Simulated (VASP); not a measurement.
Zr2P3S under changes of volume

One of the cells (17.328 Å³/atom); the others are scaled copies at fixed shape and fractional positions:

```
CELL_PARAMETERS angstrom
3.62846 0.00000 0.00000
0.00000 3.62846 0.00000
0.00000 0.00000 7.89704
ATOMIC_POSITIONS crystal
Zr 0.00000 0.00000 0.73394
Zr 0.50000 0.50000 0.26656
S 0.50000 0.50000 0.62362
P 0.00000 0.00000 0.37926
P 0.00000 0.50000 0.99831
P 0.50000 0.00000 0.99831
```

The cell comes from a database or a generator and needn't be the stable form of this composition.

```yaml
Program: VASP 6.6.1
Functional: PBE
Potentials_or_basis: VASP PAW PBE potentials, release 64 (Zr_sv, S, P)
Cutoff: 520 eV
k_mesh: 7 × 7 × 4
Occupations: fermi-dirac, width 0.05 eV
Spin: no spin polarisation
```

```csv
volume (Å³/atom),energy over the lowest point (meV/atom),pressure (GPa),largest force (eV/Å)
15.969,23.74,8.8,0.237
16.309,8.50,5.5,0.186
16.649,0.00,2.5,0.138
17.328,0.62,-2.7,0.071
17.668,?,?,?
18.008,21.06,-6.9,0.084
```

Question: What does the run at 17.668 Å³/atom give?

Answer: Energy over the lowest point 8.61 meV/atom; pressure -4.9 GPa; largest force 0.073 eV/Å.

Worked out: A Birch-Murnaghan fit of order 3 (a polynomial in V^(-2/3)) to the other rows has its minimum at 16.96 Å³/atom with B0 = V·E''(V) = 130 GPa and B' = 4.1 at fixed shape and positions, which overstates the stiffness. It gives 8.61 meV/atom at 17.668 Å³/atom, against the run's 8.61, and -dE/dV = -4.9 GPa, against -4.9.

Energies are extrapolated to zero smearing.

Run times: 6 timed runs behind this (PBE equation of state; inputs of 6 atoms) needed 96 s to 2.8 min of wall time each (median 2 min), on one MPI rank of Intel Xeon Platinum 8259CL (Skylake/Cascade Lake). Launch command: `mpirun -np 1 vasp_std > vasp.out`. The hosts were shared with other jobs.
